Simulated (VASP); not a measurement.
Set up this calculation in VASP 6.6.1, as the native input.

```
Task                   : single point
Functional             : PBE
Potentials or basis    : VASP PAW PBE potentials, release 64 (Ag, S)
Cutoff                 : 520 eV
k mesh                 : 2 × 3 × 2
Occupations            : methfessel-paxton, width 0.15 eV
Spin                   : no spin polarisation
Dipole correction      : no
Further INCAR settings : LREAL = Auto; ALGO = Fast; EDIFF = 1e-06; NBANDS = 126
```

The structure of Ag16S7 (a cell with a defect) lies in POSCAR:

```
Ag16S7
1.0
    8.2677762600      0.0000000000      0.0000000000
    0.0000000000      5.8107798500      0.0000000000
   -0.5362840900      0.0000000000      8.0339064900
Ag S
16 7
Direct
    0.3663015277      0.0944972988      0.3328983233
    0.3614279016      0.5712906160      0.2523812049
    0.2211561372      0.9796430336      0.6386287924
    0.0960699323      0.3777740779      0.7910857573
    0.0799210559      0.3331773101      0.4362322370
    0.1775688802      0.8787319657      0.0317327567
    0.3698078883      0.4314255685      0.5976121338
    0.3925655056      0.2247801558      0.9204874377
    0.8444240176      0.0268722967      0.2878546076
    0.8775983193      0.5503875698      0.1928801389
    0.5644946870      1.0208998023      0.6770325254
    0.6605387298      0.4973748919      0.7935820523
    0.6672481684      0.3830215664      0.4477600037
    0.5855701859      0.8346371959      0.0754456130
    0.9110963844      0.7076051935      0.5873436548
    0.8410559142      0.1159969948      0.9463009072
    0.1609852814      0.2994618700      0.1154356229
    0.0944512079      0.7917434697      0.3591369907
    0.3921786136      0.7191705946      0.8379122919
    0.5811022451     -0.2109720264      0.4016664874
    0.6371720325      0.2937486954      0.1256475914
    0.9162475292      0.7033002636      0.8984726184
    0.8566303480      0.1537069073      0.6284804293
```

These files were run (other wordings do the same):

INCAR

```
PREC = Accurate ; ENCUT = 520
EDIFF = 1E-6 ; ISMEAR = 1
SIGMA = 0.15 ; LREAL = Auto
LASPH = T ; NELM = 100
ALGO = Fast ; ISIF = 2
LWAVE = F ; LCHARG = F
GGA = PE ; NBANDS = 126
```

KPOINTS

```
Automatic mesh
0
Gamma
  2 3 2
```

Potentials or basis: VASP PAW PBE potentials, release 64 (Ag, S).

Launch:

```bash
$ cat potpaw_PBE.64/Ag/POTCAR potpaw_PBE.64/S/POTCAR > POTCAR
$ mpirun -np 1 vasp_std > vasp.out
```

Results of the run:

The pressure is 10.4 GPa. The largest force is 0.032 eV/Å. The band gap on the k mesh is 0.22 eV, indirect (least direct gap 0.50 eV).

Run time: 18 min on 1 thread of Intel(R) Xeon(R) Platinum 8375C CPU @ 2.90GHz (Ice Lake) (shared host), peak memory 0.56 GiB.
